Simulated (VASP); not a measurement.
# Zn7PtW8BrO31 (a cell with a defect) in VASP: electric field gradients with LDA

Aim: the electric field gradients of Zn7PtW8BrO31 (a cell with a defect) with LDA.

All numbers are computed with VASP 6.6.1; they aren't measurements. Logs are shortened: lines on timing, memory, paths and dates and some standing lists are left out, and cuts for length are marked.

## 1. The cell of the first run

The cell holds a defect, 48 atoms: a = 8.901 Å, b = 8.850 Å, c = 8.901 Å, α = 116.43°, β = 99.92°, γ = 112.79°.

## 2. Electric field gradients, LDA, collinear spin

INCAR

```
SYSTEM = Zn7PtW8BrO31
  PREC = Accurate
  ENCUT = 520
  EDIFF = 1E-8
  ISMEAR = -1
  SIGMA = 0.01
  LREAL = Auto
  LASPH = .True.
  NELM = 150
  ALGO = Normal
  ISIF = 2
  LWAVE = .False.
  LCHARG = .False.
  ISPIN = 2
  MAGMOM = 0 0 0 0 0 0 0 0.36 0.01 0 0.01 0 0.01 0 0.04 0.06 0.03 0 0 0 0.05 0 0 0 0 0.02 0 0.01 0.01 0 0.01 0 0 0 0 0 0 0.01 0 0 0 0 0.01 0 0.03 0 0 0
  LORBIT = 11
  NUPDOWN = 1.0
  LMAXMIX = 4
  LEFG = .True.
  NBANDS = 234
  NCORE = 4
```

KPOINTS

```
Automatic mesh
0
Gamma
  1 1 1
  0.25 0.25 0.25
```

POSCAR

```
Zn7PtW8BrO31
1.0
   -4.7248055656      5.7263033569      4.9113808676
    4.6253269323     -5.7263033569      4.9127827561
    4.7248055656      5.7263033569     -4.9113808676
Zn Pt W Br O
7 1 8 1 31
Direct
    0.2086768365      0.1332775298      0.5920571602
    0.2099293414      0.6240354395      0.0877942195
    0.7110309567      0.1263887179      0.0915517978
    0.7300245816      0.6469821249      0.5984009941
    0.2864792648      0.8799646994      0.9109413424
    0.7826288894      0.3814130256      0.9274822489
    0.7767858169      0.8799748705      0.4037250624
    0.3494883433      0.3606121262      0.4164608806
    0.4681287556      0.3785787394      0.0892291383
    0.4667378803      0.8925816602      0.5996296597
    0.9472550067      0.3724379869      0.6104265659
    0.9555073505      0.8597296363      0.0768728451
    0.0357905458      0.1262103857      0.9094050434
    0.0337470262      0.6466945297      0.4122719077
    0.5246442043      0.1145559052      0.4002997314
    0.5328931589      0.6326358283      0.9125729523
    0.0919552055      0.3754436588      0.3949343520
    0.0894517091      0.9284187561      0.9465850650
    0.5809533350      0.4254142610      0.9424970972
    0.5804977726      0.9308884198      0.4425989947
    0.2717383735      0.3266881834      0.1548157804
    0.2647012059      0.8266241098      0.6599585513
    0.7624854110      0.3275193529      0.6762240692
    0.7591565845      0.8190446203      0.1530574242
    0.4126803221      0.0884184181      0.5556691797
    0.4083858647      0.5777197983      0.0528569947
    0.9017002895      0.0590380295      0.0382813640
    0.9258892169      0.5747993896      0.5563779514
    0.2302269394      0.1739392397      0.8358910715
    0.2270491979      0.6951634731      0.3419916632
    0.7314380676      0.1657459445      0.3436600179
    0.7231543185      0.6668916619      0.8316946758
    0.4897386383      0.1765476123      0.0647145825
    0.5209332464      0.7197845516      0.5856728094
    0.9814205085      0.1755550634      0.5766065867
    0.9795298226      0.6557462909      0.0436756943
    0.1071529694      0.0303264420      0.3086271950
    0.1397266438      0.5821435222      0.8158710391
    0.6359904864      0.0970908478      0.8262737603
    0.6387541314      0.5892845453      0.3135596476
    0.0139227475      0.3313449138      0.9471345916
    0.0012537902      0.8412152053      0.4475773383
    0.5717486831      0.3522605113      0.4427156714
    0.5078888562      0.8328901398      0.9363910263
    0.3668431550      0.4178380316      0.6849314428
    0.3521997021      0.9195119973      0.1752025645
    0.8575798934      0.4328696200      0.1915745531
    0.8661325106      0.9266624249      0.6819630903
```

Potentials or basis: VASP PAW LDA potentials, release 64 (Zn, Pt, W_sv, Br, O).

Started as:

```console
$ cat potpaw_LDA.64/Zn/POTCAR potpaw_LDA.64/Pt/POTCAR potpaw_LDA.64/W_sv/POTCAR potpaw_LDA.64/Br/POTCAR potpaw_LDA.64/O/POTCAR > POTCAR
$ mpirun -np 4 vasp_std > vasp.out
```

OUTCAR:

```text
SYSTEM = Zn7PtW8BrO31
   PREC = Accurate
   ENCUT = 520
   EDIFF = 1E-8
   ISMEAR = -1
   LREAL = Auto
   LASPH = .True.
   NELM = 150
   ISIF = 2
   ISPIN = 2
   LORBIT = 11
   NUPDOWN = 1.0

 ion  position               nearest neighbor table
   1  0.209  0.133  0.592-  29 2.00  45 2.00  25 2.05  42 2.07  37 2.13  35 2.19   8 3.10
   2  0.210  0.624  0.088-  26 2.01  30 2.02  41 2.04  46 2.08  36 2.17  38 2.21
   3  0.711  0.126  0.092-  44 2.06  27 2.07  31 2.07  47 2.14  33 2.18  39 2.21
   4  0.730  0.647  0.598-  48 1.97  43 1.99  32 2.02  28 2.11  34 2.19  40 2.27   8 2.89
   5  0.286  0.880  0.911-  18 2.00  22 2.02  33 2.07  38 2.08  46 2.15  44 2.16
   6  0.783  0.381  0.927-  39 1.97  36 1.97  19 1.99  23 2.03  47 2.11  41 2.26
   7  0.777  0.880  0.404-  24 2.01  20 2.01  40 2.04  35 2.07  42 2.15  48 2.26
   8  0.349  0.361  0.416-  43 1.99  21 2.16  45 2.17  17 2.33  34 2.43  37 2.45   4 2.89   1 3.10
                            15 3.10   9 3.31
   9  0.468  0.379  0.089-  33 1.79  40 1.79  19 1.87  21 1.89  29 2.14  26 2.16  16 3.21  13 3.22
                             8 3.31
  10  0.467  0.893  0.600-  34 1.73  39 1.79  22 1.91  20 1.93  25 2.14  30 2.17  15 3.15  14 3.23
[... 41 lines left out ...]
  47  0.858  0.433  0.192-  14 1.80   6 2.11   3 2.14
  48  0.866  0.927  0.682-  13 1.79   4 1.97   7 2.26

  LATTYP: Found a base centered monoclinic cell.
 ALAT       =    13.4950485200
 B/A-ratio  =     0.8486525037
 C/A-ratio  =     0.6928565384
 COS(beta)  =    -0.6855941954

  Lattice vectors:

 A1 = (  -4.6253269323,  -5.7263033569,  -4.9127827561)
 A2 = (  -4.6253269323,   5.7263033569,  -4.9127827561)
 A3 = (   9.3501324979,   0.0000000000,   0.0014018885)

Analysis of symmetry for initial positions (statically):
=====================================================================
 Subroutine PRICEL returns:
 Original cell was already a primitive cell.

 Routine SETGRP: Setting up the symmetry group for a
 base centered monoclinic supercell.

 Subroutine GETGRP returns: Found  1 space group operations
 (whereof  1 operations were pure point group operations)
 out of a pool of  4 trial point group operations.

The static configuration has the point symmetry C_1 .

Analysis of symmetry for dynamics (positions and initial velocities):
=====================================================================
 Subroutine PRICEL returns:
 Original cell was already a primitive cell.

 Routine SETGRP: Setting up the symmetry group for a
 base centered monoclinic supercell.

 Subroutine GETGRP returns: Found  1 space group operations
 (whereof  1 operations were pure point group operations)
 out of a pool of  4 trial point group operations.

The dynamic configuration has the point symmetry C_1 .

Analysis of structural, dynamic, and magnetic symmetry:
=====================================================================
 Subroutine PRICEL returns:
 Original cell was already a primitive cell.

 Routine SETGRP: Setting up the symmetry group for a
 base centered monoclinic supercell.

 Subroutine GETGRP returns: Found  1 space group operations
 (whereof  1 operations were pure point group operations)
 out of a pool of  4 trial point group operations.

The overall configuration has the point symmetry C_1 .

 Subroutine INISYM returns: Found  1 space group operations
 (whereof  1 operations are pure point group operations),
 and found     1 'primitive' translations

----------------------------------------------------------------------------------------

                                     Primitive cell

  volume of cell :     526.0032

  direct lattice vectors                    reciprocal lattice vectors
    -4.724805566  5.726303357  4.911380868    -0.000015262  0.087316366  0.101789681
     4.625326932 -5.726303357  4.912782756     0.106934932  0.000000000  0.102872649
     4.724805566  5.726303357 -4.911380868     0.106950194  0.087316366  0.001082968

  length of vectors
     8.901460543  8.849838065  8.901460543     0.134109236  0.148384169  0.138071230
[... 196 lines left out ...]

 E-fermi :   5.5702     XC(G=0): -12.1050

 val. band max:        5.7012478911   @ k =   0.2500   0.2500   0.2500
 cond. band min:       5.9677896922   @ k =   0.2500   0.2500   0.2500
 fundamental gap:      0.2665418011
 Fermi energy:         6.0362453954

 spin component 1

 k-point     1 :       0.2500    0.2500    0.2500
  band No.  band energies     occupation
      1     -70.6262      1.00000
      2     -70.5636      1.00000
      3     -70.4645      1.00000
      4     -70.4518      1.00000
      5     -70.3920      1.00000
      6     -70.3918      1.00000
[... 203 lines left out ...]
    210       7.0872      0.00000
    211       7.1329      0.00000
 Fermi energy:         5.5702481713

 spin component 2

 k-point     1 :       0.2500    0.2500    0.2500
  band No.  band energies     occupation
      1     -70.6249      1.00000
      2     -70.5514      1.00000
      3     -70.4590      1.00000
      4     -70.4192      1.00000
      5     -70.3924      1.00000
      6     -70.3824      1.00000
[... 203 lines left out ...]
    210       7.1114      0.00000
    211       7.1672      0.00000
 [bands above 211 left out]

------------------------ aborting loop because EDIFF is reached ----------------------------------------

  FORCE on cell =-STRESS in cart. coord.  units (eV):
  Direction    XX          YY          ZZ          XY          YZ          ZX
  --------------------------------------------------------------------------------------
  -------------------------------------------------------------------------------------
  Total       12.4423580      6.5976559     17.9188525     -3.1987172      1.0444498      3.5189216
  in kB       37.8987524     20.0961046     54.5798595     -9.7431203      3.1813379     10.7184457
  external PRESSURE =      37.5249055 kB  Pullay stress =       0.0000000 kB

 VOLUME and BASIS-vectors are now :
 -----------------------------------------------------------------------------
  energy-cutoff  :      520.00
  volume of cell :      526.00
      direct lattice vectors                 reciprocal lattice vectors
    -4.724805566  5.726303357  4.911380868    -0.000015262  0.087316366  0.101789681
     4.625326932 -5.726303357  4.912782756     0.106934932  0.000000000  0.102872649
     4.724805566  5.726303357 -4.911380868     0.106950194  0.087316366  0.001082968

 POSITION                                       TOTAL-FORCE (eV/Angst)
 -----------------------------------------------------------------------------------
      2.42785      3.82206     -1.22816        -0.018578     -0.014741     -0.009611
      2.30930     -1.86856      3.66560         0.010858     -0.012284     -0.005640
     -2.34233      3.87209      3.66342        -0.011302     -0.017309     -0.018685
      2.37061      3.90215      3.82494         0.016049     -0.015015     -0.017644
      7.02059      1.81785      1.25610         0.001592      0.018425     -0.011592
      2.44856      7.60853      1.16237         0.004459     -0.022603     -0.009124
[... 40 lines left out ...]
     -1.14458      3.52903      5.39760        -0.415444     -0.259066     -0.222005
      3.41595      3.55851      5.45702        -0.437896     -0.329818     -0.257034
 -----------------------------------------------------------------------------------
    total drift:                                0.010689     -0.008872     -0.033319

  FREE ENERGIE OF THE ION-ELECTRON SYSTEM (eV)
  ---------------------------------------------------
  free  energy   TOTEN  =      -398.5938247301 eV

  energy  without entropy=     -398.5938247301  energy(sigma->0) =     -398.59382473

 Electric field gradients (V/A^2)
---------------------------------------------------------------------
 ion       V_xx      V_yy      V_zz      V_xy      V_xz      V_yz
---------------------------------------------------------------------
   1      -4.355    18.454   -14.099   -18.738    -1.174     5.180
   2     -14.672    21.427    -6.755     6.680     3.222    -7.438
   3      -9.210    12.286    -3.076     2.302    -1.581    -1.097
   4     -17.006    39.412   -22.406     5.518   -29.629    17.755
   5     -11.436    10.146     1.290     2.410     8.880    -2.674
   6       1.343    30.789   -32.132    -1.953   -24.178    -2.145
[... 40 lines left out ...]
  47     -10.747     4.150     6.597    12.988     2.303    -8.981
  48     -10.776     0.150    10.626    -0.954    14.735   -10.738
---------------------------------------------------------------------

 Electric field gradients after diagonalization (V/A^2)
 (convention: |V_zz| > |V_xx| > |V_yy|)
----------------------------------------------------------------------
 ion       V_xx      V_yy      V_zz     asymmetry (V_yy - V_xx)/ V_zz
----------------------------------------------------------------------
   1     -16.297   -13.282    29.580       0.102
   2     -17.879    -6.246    24.125       0.482
   3      -9.774    -2.857    12.631       0.548
   4      44.258     8.314   -52.572       0.684
   5      10.891     5.533   -16.425       0.326
   6      30.925    13.980   -44.905       0.377
[... 40 lines left out ...]
  47      16.633     3.314   -19.947       0.668
  48     -19.255    -3.404    22.659       0.700
----------------------------------------------------------------------

           NMR quadrupolar parameters

 Cq : quadrupolar parameter    Cq=e*Q*V_zz/h
 eta: asymmetry parameters     (V_yy - V_xx)/ V_zz
 Q  : nuclear electric quadrupole moment in mb (millibarn)
----------------------------------------------------------------------
 ion       Cq(MHz)       eta       Q (mb)
----------------------------------------------------------------------
   1       0.072       0.102       1.000
   2       0.058       0.482       1.000
   3       0.031       0.548       1.000
   4      -0.127       0.684       1.000
   5      -0.040       0.326       1.000
   6      -0.109       0.377       1.000
[... 40 lines left out ...]
  47      -0.048       0.668       1.000
  48       0.055       0.700       1.000
----------------------------------------------------------------------

 total charge

# of ion       s       p       d       tot
------------------------------------------
    1        0.399   0.433   9.917  10.749
    2        0.395   0.419   9.906  10.720
    3        0.384   0.384   9.894  10.662
    4        0.401   0.430   9.914  10.745
    5        0.393   0.420   9.910  10.722
    6        0.414   0.468   9.928  10.810
[... 40 lines left out ...]
   47        1.566   3.460   0.000   5.026
   48        1.567   3.472   0.000   5.039
--------------------------------------------------
tot         72.771 166.853 103.607 343.232

 magnetization (x)

# of ion       s       p       d       tot
------------------------------------------
    1        0.003   0.001   0.000   0.004
    2        0.001   0.000   0.001   0.001
    3        0.001   0.000   0.001   0.001
    4        0.002   0.000   0.001   0.003
    5        0.000   0.000   0.001   0.001
    6       -0.000   0.000   0.000   0.000
[... 40 lines left out ...]
   47        0.000   0.001   0.000   0.001
   48        0.000   0.002   0.000   0.003
--------------------------------------------------
tot          0.044   0.192   0.669   0.905
```

It took 11 min on 4 MPI ranks of AMD EPYC 7R43 (Zen 3), shared host; peak memory 0.25 GiB.

Results:

```
Free energy                                           : -398.5938 eV
Pressure                                              : 3.8 GPa
Largest force                                         : 0.924 eV/Å
Net moment                                            : 1.00 μB per cell
Site moments                                          : Zn +0.00; Pt +0.43; W +0.02, -0.00, +0.03, +0.01, +0.00, +0.07, +0.12 (each value once); Br +0.03; O -0.00, +0.00, +0.05, +0.02, +0.01, +0.03 (each value once) μB
Largest electric field gradient by atom               : Zn +29.6, +24.1, +12.6, -52.6, -16.4, -44.9, +19.6; Pt -247.8; W +225.2, -167.7, +261.0, -203.4, +178.8, +218.4, +299.1, +195.5; Br +264.7; O -37.6, -46.0, -44.0, +61.6, -40.4, +33.8, -40.2, -45.8, -41.3, -39.0, -55.3, -41.4, -48.0, -63.2, +47.4, -18.5, +22.6, -17.8, -36.4, +31.0, +26.2, -32.5, +17.3, +16.0, +61.0, -19.2, +51.6, -15.7, -19.9, +22.7 (each value once) V/Å²
Valence electrons inside the program's atomic spheres : Zn 10.75, 10.72, 10.66, 10.74, 10.81 (each value once); Pt 9.31; W 12.19, 12.22, 12.25, 12.20, 12.16, 12.24, 12.15 (each value once); Br 5.03; O 5.04, 5.06, 5.05, 5.03, 5.01, 5.02 (each value once)
```

Forces on the atoms (eV/Å):
```
Zn  -0.019 -0.015 -0.010
Zn   0.011 -0.012 -0.006
Zn  -0.011 -0.017 -0.019
Zn   0.016 -0.015 -0.018
Zn   0.002  0.018 -0.012
Zn   0.004 -0.023 -0.009
Zn  -0.015  0.026 -0.007
Pt   0.143 -0.050  0.003
W   -0.043 -0.597  0.028
W    0.130 -0.911  0.085
W   -0.228 -0.637  0.325
W   -0.127 -0.834 -0.066
W   -0.026  0.679  0.031
W   -0.089  0.707 -0.052
W    0.076  0.626 -0.004
W    0.014  0.671  0.068
Br  -0.136  0.012  0.030
O   -0.050 -0.008  0.223
O   -0.088 -0.044  0.272
O   -0.089  0.035  0.155
O    0.238  0.207 -0.405
O    0.078 -0.006 -0.211
O    0.239 -0.125 -0.449
O    0.067  0.040 -0.128
O    0.094  0.025 -0.256
O    0.076  0.017 -0.261
O    0.179  0.088 -0.210
O    0.019  0.052 -0.202
O   -0.038  0.008  0.210
O   -0.110  0.061  0.220
O   -0.081  0.023  0.240
O   -0.053 -0.010  0.195
O   -0.376  0.315 -0.207
O   -0.607  0.556 -0.255
O   -0.443  0.322 -0.214
O   -0.396  0.303 -0.220
O    0.601  0.541  0.282
O    0.391  0.293  0.284
O    0.416  0.305  0.223
O    0.389  0.265  0.260
O    0.377 -0.286  0.242
O    0.544 -0.446  0.257
O    0.479 -0.432  0.216
O    0.389 -0.305  0.210
O   -0.657 -0.477 -0.128
O   -0.434 -0.358 -0.234
O   -0.415 -0.259 -0.222
O   -0.438 -0.330 -0.257
```

Stress tensor (GPa, compression positive):
```
 3.79 -0.97  1.07
-0.97  2.01  0.32
 1.07  0.32  5.46
```

Electric field gradients, principal values (V/Å²):
| atom | least | middle | greatest (by size) |
| --- | --- | --- | --- |
| 1 Zn | -13.282 | -16.297 | 29.580 |
| 2 Zn | -6.246 | -17.879 | 24.125 |
| 3 Zn | -2.857 | -9.774 | 12.631 |
| 4 Zn | 8.314 | 44.258 | -52.572 |
| 5 Zn | 5.533 | 10.891 | -16.425 |
| 6 Zn | 13.980 | 30.925 | -44.905 |
| 7 Zn | -3.429 | -16.206 | 19.635 |
| 8 Pt | 95.011 | 152.764 | -247.775 |
| 9 W | -28.590 | -196.623 | 225.213 |
| 10 W | 51.552 | 116.098 | -167.650 |
| 11 W | -93.065 | -167.954 | 261.018 |
| 12 W | 70.613 | 132.755 | -203.368 |
| 13 W | -57.551 | -121.216 | 178.766 |
| 14 W | -83.827 | -134.592 | 218.419 |
| 15 W | -51.148 | -247.975 | 299.124 |
| 16 W | -33.828 | -161.661 | 195.489 |
| 17 Br | -25.561 | -239.137 | 264.697 |
| 18 O | 4.886 | 32.686 | -37.572 |
| 19 O | 7.604 | 38.422 | -46.026 |
| 20 O | 16.060 | 27.897 | -43.956 |
| 21 O | -3.392 | -58.194 | 61.586 |
| 22 O | 9.606 | 30.755 | -40.361 |
| 23 O | -7.890 | -25.929 | 33.819 |
| 24 O | 7.434 | 32.789 | -40.223 |
| 25 O | 3.496 | 42.338 | -45.834 |
| 26 O | 1.647 | 39.623 | -41.270 |
| 27 O | 1.985 | 36.970 | -38.955 |
| 28 O | 25.427 | 29.834 | -55.261 |
| 29 O | 7.924 | 33.475 | -41.399 |
| 30 O | 10.749 | 37.300 | -48.049 |
| 31 O | 17.120 | 46.097 | -63.217 |
| 32 O | -5.518 | -41.918 | 47.436 |
| 33 O | 2.249 | 16.267 | -18.516 |
| 34 O | -4.419 | -18.210 | 22.629 |
| 35 O | 0.976 | 16.829 | -17.805 |
| 36 O | 6.811 | 29.611 | -36.421 |
| 37 O | -2.784 | -28.222 | 31.006 |
| 38 O | -3.808 | -22.373 | 26.181 |
| 39 O | 9.690 | 22.769 | -32.459 |
| 40 O | 3.251 | 14.507 | -17.758 |
| 41 O | -1.915 | -15.417 | 17.333 |
| 42 O | -2.682 | -13.328 | 16.010 |
| 43 O | -14.752 | -46.230 | 60.982 |
| 44 O | 1.322 | 17.895 | -19.218 |
| 45 O | -7.966 | -43.661 | 51.627 |
| 46 O | 2.445 | 13.278 | -15.723 |
| 47 O | 3.314 | 16.633 | -19.947 |
| 48 O | -3.404 | -19.255 | 22.659 |

Caveat: the k points lie up to 0.87 Å⁻¹ apart, too coarse for converged energies, forces and pressures; without QUAD_EFG the Cq values of the log hold for a quadrupole moment of 1 mb, not for the nuclei; spin-orbit coupling is left out, which moves the levels of the heavy elements; the total moment is fixed, so each spin has its own Fermi level and the state may be an excited one.
